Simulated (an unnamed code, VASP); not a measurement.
# PtS in two plane-wave programs, part 2 of 2

Aim: how closely do two programs agree when they are given the same cell, functional and k mesh? The cell is taken from a series of runs on this material, whose earlier steps may have relaxed, scaled, displaced or heated it; both programs get it as it stands.

VASP 6.6.1 and the unnamed code.

So far: The starting structure; the unnamed code: relaxation of cell and atoms, r2SCAN with rVV10.

### Step 3. VASP: relaxation of cell and atoms, r2SCAN with rVV10

Level of this step: r2SCAN with rVV10; plane waves and PAW (Pt, S) (VASP).

The same cell, functional, mesh and smearing now go to VASP, with its own data sets.

Lines of VASP's logs that name or quote its potential files are left out.

The input, INCAR:

```
SYSTEM = PtS
PREC = Accurate
ENCUT = 550
EDIFF = 1E-07
NELM = 120
ISMEAR = 0
SIGMA = 0.02
LREAL = .FALSE.
ALGO = Normal
METAGGA = R2SCAN
LUSE_VDW = .TRUE.
IVDW_NL = 2
BPARAM = 11.95
CPARAM = 0.0093
LASPH = .TRUE.
NBANDS = 22
LORBIT = 11
LWAVE = .FALSE.
LCHARG = .FALSE.
ISIF = 3
IBRION = 2
NSW = 80
EDIFFG = -0.005
GGA_COMPAT = .FALSE.
NELMIN = 4
EFERMI = MIDGAP
LMIXTAU = .TRUE.
KPAR = 2
```

The input, POSCAR:

```
PtS
1.0
    3.4944620000      0.0000000000      0.0000000000
    0.0000000000      3.4944620000      0.0000000000
    0.0000000000      0.0000000000      6.1162940000
Pt S
2 2
Direct
    0.5000000000      0.0000000000      0.5000000000
    0.0000000000      0.5000000000      0.0000000000
    0.0000000000      0.0000000000      0.7499999183
    0.0000000000      0.0000000000      0.2499999183
```

The input, KPOINTS:

```
Automatic mesh
0
Gamma
8 8 6
0 0 0
```

PAW data sets: Pt and S (PBE family, release 64).

On the command line:

```bash
mpirun -np 2 vasp_std
```

Numbers of over 12 decimals in the logs are rounded to 6 here.

Log:

```text
[banner, memory and clock lines left out]
running    2 mpi-ranks, on    1 nodes
 distrk:  each k-point on    1 cores,    2 groups
 distr:  one band on    1 cores,    1 groups

 POSCAR found type information on POSCAR PtS
 POSCAR found :  2 types and       4 ions
|                                                                             |
|               ----> ADVICE to this user running VASP <----                  |
|                                                                             |
|     You have switched on vdW-DFT.                                           |
|     This routine was written and supplied by Jiri Klimes. We recommend      |
|     that you carefully read and cite the following publications:            |
|       J. Klimes, D.R. Bowler, A. Michelides                                 |
|          J. Phys.: Cond Matt. 22 022201 (2010)                              |
|       J. Klimes, D.R. Bowler, A. Michelides                                 |
|          Phys. Rev. B. 83, 195131 (2011)                                    |
|     and references therein.                                                 |
|                                                                             |

|                                                                             |
|               ----> ADVICE to this user running VASP <----                  |
|                                                                             |
|     You enforced a specific xc type in the INCAR file but a different       |
|     [... a line on the potential file left out ...]
|     I HOPE YOU KNOW WHAT YOU ARE DOING!                                     |
|                                                                             |

 LDA part: xc-table for (None), standard interpolation
 POSCAR, INCAR and KPOINTS ok, starting setup
 FFT: planning ... GRIDC
 FFT: planning ... GRID_SOFT
 FFT: planning ... GRID
 WAVECAR not read
 entering main loop
       N       E                     dE             d eps       ncg     rms          rms(c)
Total rVV10 correction in eV:      0.6640474    37.5912349
Total rVV10 correction in eV:      0.6640474    37.5912349
DAV:   1     0.832333198911E+02    0.83233E+02   -0.16194E+04  2640   0.143E+03
DAV:   2    -0.120680364715E+03   -0.20391E+03   -0.19031E+03  3076   0.277E+02
DAV:   3    -0.130363127583E+03   -0.96828E+01   -0.94840E+01  3306   0.599E+01
DAV:   4    -0.130523596118E+03   -0.16047E+00   -0.16036E+00  3030   0.866E+00
DAV:   5    -0.130526726594E+03   -0.31305E-02   -0.31301E-02  3278   0.119E+00    0.209E+01
Total rVV10 correction in eV:      0.6470650    37.5912354
Total rVV10 correction in eV:      0.6470650    37.5912354
DAV:   6    -0.123138273380E+03    0.73885E+01   -0.73222E+00  2688   0.230E+01    0.120E+01
Total rVV10 correction in eV:      0.6541809    37.5912354
Total rVV10 correction in eV:      0.6541809    37.5912354
DAV:   7    -0.120135597439E+03    0.30027E+01   -0.98914E-01  3006   0.895E+00    0.648E+00
Total rVV10 correction in eV:      0.6699355    37.5912354
Total rVV10 correction in eV:      0.6699355    37.5912354
DAV:   8    -0.120406115669E+03   -0.27052E+00   -0.50478E-01  2808   0.530E+00    0.139E+00
Total rVV10 correction in eV:      0.6686572    37.5912354
Total rVV10 correction in eV:      0.6686572    37.5912354
DAV:   9    -0.120251619267E+03    0.15450E+00   -0.33190E-01  2820   0.431E+00    0.580E-01
Total rVV10 correction in eV:      0.6692890    37.5912354
Total rVV10 correction in eV:      0.6692890    37.5912354
DAV:  10    -0.120462252441E+03   -0.21063E+00   -0.53742E-02  2790   0.164E+00    0.245E-01
Total rVV10 correction in eV:      0.6698407    37.5912354
Total rVV10 correction in eV:      0.6698407    37.5912354
DAV:  11    -0.120499884797E+03   -0.37632E-01   -0.22766E-02  2904   0.111E+00    0.194E-01
Total rVV10 correction in eV:      0.6692377    37.5912354
Total rVV10 correction in eV:      0.6692377    37.5912354
DAV:  12    -0.120479667537E+03    0.20217E-01   -0.14321E-02  2736   0.870E-01    0.177E-01
Total rVV10 correction in eV:      0.6695326    37.5912354
Total rVV10 correction in eV:      0.6695326    37.5912354
DAV:  13    -0.120497417290E+03   -0.17750E-01   -0.55252E-03  2658   0.603E-01    0.938E-02
Total rVV10 correction in eV:      0.6694650    37.5912354
Total rVV10 correction in eV:      0.6694650    37.5912354
DAV:  14    -0.120499626134E+03   -0.22088E-02   -0.46485E-04  2970   0.176E-01    0.971E-02
Total rVV10 correction in eV:      0.6695000    37.5912354
Total rVV10 correction in eV:      0.6695000    37.5912354
DAV:  15    -0.120499808774E+03   -0.18264E-03   -0.48167E-05  3144   0.530E-02    0.638E-02
[...]
DAV:   3    -0.120502900114E+03    0.19927E-02   -0.29289E-03  3012   0.369E-01    0.314E-01
Total rVV10 correction in eV:      0.6654205    37.5912355
Total rVV10 correction in eV:      0.6654205    37.5912355
DAV:   4    -0.120502100163E+03    0.79995E-03   -0.29749E-03  2750   0.308E-01    0.175E-01
Total rVV10 correction in eV:      0.6652731    37.5912355
Total rVV10 correction in eV:      0.6652731    37.5912355
DAV:   5    -0.120501960562E+03    0.13960E-03   -0.92443E-04  2706   0.250E-01    0.837E-02
Total rVV10 correction in eV:      0.6653116    37.5912355
Total rVV10 correction in eV:      0.6653116    37.5912355
DAV:   6    -0.120502394473E+03   -0.43391E-03   -0.50915E-04  2712   0.180E-01    0.427E-02
Total rVV10 correction in eV:      0.6653237    37.5912355
Total rVV10 correction in eV:      0.6653237    37.5912355
DAV:   7    -0.120502488871E+03   -0.94398E-04   -0.14298E-04  2670   0.105E-01    0.161E-02
Total rVV10 correction in eV:      0.6653367    37.5912355
Total rVV10 correction in eV:      0.6653367    37.5912355
DAV:   8    -0.120502575802E+03   -0.86931E-04   -0.23300E-05  2694   0.459E-02    0.778E-03
Total rVV10 correction in eV:      0.6653619    37.5912355
Total rVV10 correction in eV:      0.6653619    37.5912355
DAV:   9    -0.120502581702E+03   -0.59001E-05   -0.54067E-06  2946   0.173E-02    0.333E-03
Total rVV10 correction in eV:      0.6653626    37.5912355
Total rVV10 correction in eV:      0.6653626    37.5912355
DAV:  10    -0.120502582009E+03   -0.30625E-06   -0.24452E-07  2742   0.382E-03    0.228E-03
Total rVV10 correction in eV:      0.6653628    37.5912355
Total rVV10 correction in eV:      0.6653628    37.5912355
DAV:  11    -0.120502581988E+03    0.21020E-07   -0.11523E-08  1386   0.101E-03
Total rVV10 correction in eV:      0.6653531    37.5912355
Total rVV10 correction in eV:      0.6653531    37.5912355
Total rVV10 correction in eV:      0.6653598    37.5912355
Total rVV10 correction in eV:      0.6653598    37.5912355
   3 F= -.12050258E+03 E0= -.12050258E+03  d E =-.220530E-02
[...]
4 F= -.12050295E+03 E0= -.12050295E+03  d E =-.371171E-03
[...]
5 F= -.12050301E+03 E0= -.12050301E+03  d E =-.427465E-03
 curvature:  -0.69 expect dE=-0.809E-05 dE for cont linesearch -0.521E-05
 ZBRENT: extrapolating
 opt :   1.4360  next Energy=  -120.503015 (dE=-0.433E-03)
 bond charge predicted
       N       E                     dE             d eps       ncg     rms          rms(c)
Total rVV10 correction in eV:      0.6644470    37.5912353
Total rVV10 correction in eV:      0.6644470    37.5912353
DAV:   1    -0.120503033050E+03   -0.23600E-04   -0.17572E-03  2646   0.274E-01    0.258E-02
Total rVV10 correction in eV:      0.6643535    37.5912353
Total rVV10 correction in eV:      0.6643535    37.5912353
DAV:   2    -0.120503015371E+03    0.17680E-04   -0.36136E-05  3060   0.462E-02    0.133E-02
Total rVV10 correction in eV:      0.6643185    37.5912353
Total rVV10 correction in eV:      0.6643185    37.5912353
DAV:   3    -0.120503015230E+03    0.14044E-06   -0.51183E-06  2880   0.169E-02    0.635E-03
Total rVV10 correction in eV:      0.6642911    37.5912353
Total rVV10 correction in eV:      0.6642911    37.5912353
DAV:   4    -0.120503014473E+03    0.75664E-06   -0.25326E-06  3062   0.115E-02    0.393E-03
Total rVV10 correction in eV:      0.6642961    37.5912353
Total rVV10 correction in eV:      0.6642961    37.5912353
DAV:   5    -0.120503013628E+03    0.84556E-06   -0.12890E-06  2652   0.103E-02    0.108E-03
Total rVV10 correction in eV:      0.6642929    37.5912353
Total rVV10 correction in eV:      0.6642929    37.5912353
DAV:   6    -0.120503014755E+03   -0.11273E-05   -0.97510E-07  2652   0.911E-03    0.443E-04
Total rVV10 correction in eV:      0.6642921    37.5912353
Total rVV10 correction in eV:      0.6642921    37.5912353
DAV:   7    -0.120503014954E+03   -0.19892E-06   -0.20857E-07  2182   0.424E-03    0.382E-04
Total rVV10 correction in eV:      0.6642915    37.5912353
Total rVV10 correction in eV:      0.6642915    37.5912353
DAV:   8    -0.120503014983E+03   -0.29399E-07   -0.13840E-08  1326   0.993E-04
Total rVV10 correction in eV:      0.6642898    37.5912353
Total rVV10 correction in eV:      0.6642898    37.5912353
Total rVV10 correction in eV:      0.6642908    37.5912353
Total rVV10 correction in eV:      0.6642908    37.5912353
   6 F= -.12050301E+03 E0= -.12050301E+03  d E =-.432996E-03
 curvature:  -0.77 expect dE=-0.142E-05 dE for cont linesearch -0.109E-10
 trial: gam=-0.01102 g(F)=  0.126E-62 g(S)=  0.185E-05 ort = 0.940E-07 (trialstep = 0.990E+00)
 search vector abs. value=  0.192E-05
 reached required accuracy - stopping structural energy minimisation
```

Hardware: 2 MPI ranks of Intel Xeon 6975P-C (Granite Rapids), shared host.

OUTCAR, selected parts (step 3):

```text
ion  position               nearest neighbor table
   1  0.500  0.000  0.500-   3 2.32   3 2.32   4 2.32   4 2.32
   2  0.000  0.500  0.000-   4 2.32   4 2.32   3 2.32   3 2.32
   3  0.000  0.000  0.750-   1 2.32   1 2.32   2 2.32   2 2.32
   4  0.000  0.000  0.250-   2 2.32   2 2.32   1 2.32   1 2.32

  LATTYP: Found a simple tetragonal cell.
 ALAT       =     3.4944620000
 C/A-ratio  =     1.7502820177

 Subroutine GETGRP returns: Found 16 space group operations
 (whereof  8 operations were pure point group operations)

The static configuration has the point symmetry D_2h.
 The point group associated with its full space group is D_4h.

 Found     60 irreducible k-points:

   k-points           NKPTS =     60   k-points in BZ     NKDIM =     60   number of bands    NBANDS=     22

   dimension x,y,z NGX =    28 NGY =   28 NGZ =   48
   dimension x,y,z NGXF=    56 NGYF=   56 NGZF=   96

   ENCUT  =  550.0 eV  40.42 Ry    6.36 a.u.   6.68  6.68 11.70*2*pi/ulx,y,z

   NELECT =      32.0000    total number of electrons

 k-points in reciprocal lattice and weights: Automatic mesh
   0.00000000  0.00000000  0.00000000       0.003
   0.12500000  0.00000000  0.00000000       0.010
   0.25000000  0.00000000  0.00000000       0.010
   0.37500000  0.00000000  0.00000000       0.010
   0.50000000  0.00000000  0.00000000       0.005
   0.12500000  0.12500000  0.00000000       0.010
   0.25000000  0.12500000  0.00000000       0.021
   0.37500000  0.12500000  0.00000000       0.021
   0.50000000  0.12500000  0.00000000       0.010
[...]
0.50000000  0.37500000  0.50000000       0.010
   0.50000000  0.50000000  0.50000000       0.003

 average (electrostatic) potential at core
       1 -72.5012       2 -72.5012       3 -88.9297       4 -88.9297

 E-fermi :   6.8966

 k-point     1 :       0.0000    0.0000    0.0000
  band No.  band energies     occupation
    ...
     12       4.3216      2.00000
     13       4.3651      2.00000
     14       4.5487      2.00000
     15       4.6823      2.00000
     16       4.9997      2.00000
     17      10.2623      0.00000
     18      10.2623      0.00000
     19      10.7148      0.00000
     20      12.2810      0.00000
     21      14.0462      0.00000
    ...

 k-point     2 :       0.1250    0.0000    0.0000
  band No.  band energies     occupation
    ...
     12       4.3302      2.00000
     13       4.3802      2.00000
     14       4.7665      2.00000
     15       5.0126      2.00000
     16       5.2325      2.00000
     17       9.6855      0.00000
     18      10.1401      0.00000
     19      11.0498      0.00000
     20      12.7962      0.00000
     21      12.8370      0.00000
    ...

 k-point     3 :       0.2500    0.0000    0.0000
  band No.  band energies     occupation
    ...
     12       4.3505      2.00000
     13       4.4935      2.00000
     14       5.0160      2.00000
     15       5.5391      2.00000
     16       5.5974      2.00000
     17       9.2261      0.00000
     18       9.8460      0.00000
     19      10.5826      0.00000
     20      11.7385      0.00000
     21      13.6090      0.00000
    ...

  Total        0.0062077      0.0062077      0.0087300      0.0000000      0.0000000      0.0000000
  in kB        0.1343726      0.1343726      0.1889704      0.0000000      0.0000000      0.0000000
  external PRESSURE =       0.1525719 kB  Pullay stress =       0.0000000 kB

  energy-cutoff  :      550.00
  volume of cell :       74.02
      direct lattice vectors                 reciprocal lattice vectors
     3.478065017 -0.000000000  0.000000000     0.287516189  0.000000000  0.000000000
    -0.000000000  3.478065017  0.000000000     0.000000000  0.287516189  0.000000000
     0.000000000  0.000000000  6.118648486     0.000000000  0.000000000  0.163434785

 POSITION                                       TOTAL-FORCE (eV/Angst)
 -----------------------------------------------------------------------------------
      1.73903     -0.00000      3.05932         0.000000      0.000000      0.000000
     -0.00000      1.73903      0.00000        -0.000000      0.000000      0.000000
      3.47807     -0.00000      4.58899        -0.000000     -0.000000      0.000000
     -0.00000      3.47807      1.52966         0.000000      0.000000      0.000000
 -----------------------------------------------------------------------------------
    total drift:                                0.000000      0.000000      0.000366

  FREE ENERGIE OF THE ION-ELECTRON SYSTEM (eV)
  ---------------------------------------------------
  free  energy   TOTEN  =      -120.5030149835 eV

  energy  without entropy=     -120.5030149835  energy(sigma->0) =     -120.50301498

 reached required accuracy - stopping structural energy minimisation

 total charge
# of ion       s       p       d       tot
------------------------------------------
    1        0.707   0.597   8.136   9.439
    2        0.707   0.597   8.136   9.439
    3        1.305   2.366   0.000   3.670
    4        1.305   2.366   0.000   3.670
--------------------------------------------------
tot          4.024   5.925  16.271  26.220

[... 3 further parts left out ...]
```

CONTCAR:

```
PtS
   1.00000000000000
     3.4780650174382783   -0.0000000000000000    0.0000000000000000
    -0.0000000000000000    3.4780650174382783    0.0000000000000000
     0.0000000000000000    0.0000000000000000    6.1186484862800805
  Pt              S
     2     2
Direct
     0.5000000000000000    0.0000000000000000    0.5000000000000000
     0.0000000000000000    0.5000000000000000    0.0000000000000000
     1.0000000000000000    0.0000000000000000    0.7499999182999986
     0.0000000000000000    1.0000000000000000    0.2499999182999986
```

The gap is read on the k-mesh alone, so it is an upper bound where the band edges lie off the mesh. The PAW data sets were made with PBE, which is usual practice but a small mismatch for other functionals. The run keeps the 16 symmetry operations of its start, so it cannot find a distortion of lower symmetry.

### Step 4. Side by side

Known differences besides the potentials themselves: VASP keeps PBE cores, the unnamed code makes them for the functional; the data sets hold 48 valence electrons in the unnamed code (on its default PAW (the set named soft_2) files) and 32 in VASP; the cutoff is 500 eV in the unnamed code and 550 eV in VASP; the unnamed code adds a Pulay correction to the stress that steers its cell, VASP none. Total energies have different zeros and are not compared.

Both answers:

```
                                         quantity  unnamed  VASP  difference
                                      volume (Å³)   73.81  74.02     -0.27 %
edge a after relaxation, in the typed setting (Å)   3.474  3.478     -0.12 %
edge c after relaxation, in the typed setting (Å)   6.117  6.119     -0.03 %
```

### Step 5. Results

| Property | Result |
| --- | --- |
| difference in volume (relaxation of cell and atoms, r2SCAN with rVV10) | -0.27 % |

What this shows: The difference in volume is -0.27 % (relaxation of cell and atoms, r2SCAN with rVV10), within the 1.2 % picked in this series as the mark of a large difference, as far as the stopping tolerances let one tell. The data sets hold unlike numbers of valence electrons (48 in the unnamed code and 32 in VASP), so part of the differences may come from the potentials. Such differences can come from data sets, numerical settings and the points named under the comparisons, not from the functional's error against experiment.

[Lines on the potential files, build, host, timing and source positions are cut from VASP's logs without a mark.]

[Logs are printed without paths, hosts, clocks, repeated set-up lines and the standing remarks that a program may print on its own settings, such as how far it seeks lower states.]

[Hosts, paths, dates, database ids (printed as entryN), source tags and the programs' standing remarks are cut or masked in the printed files.]

[VASP runs that did not converge can be left out without a line of their own.]
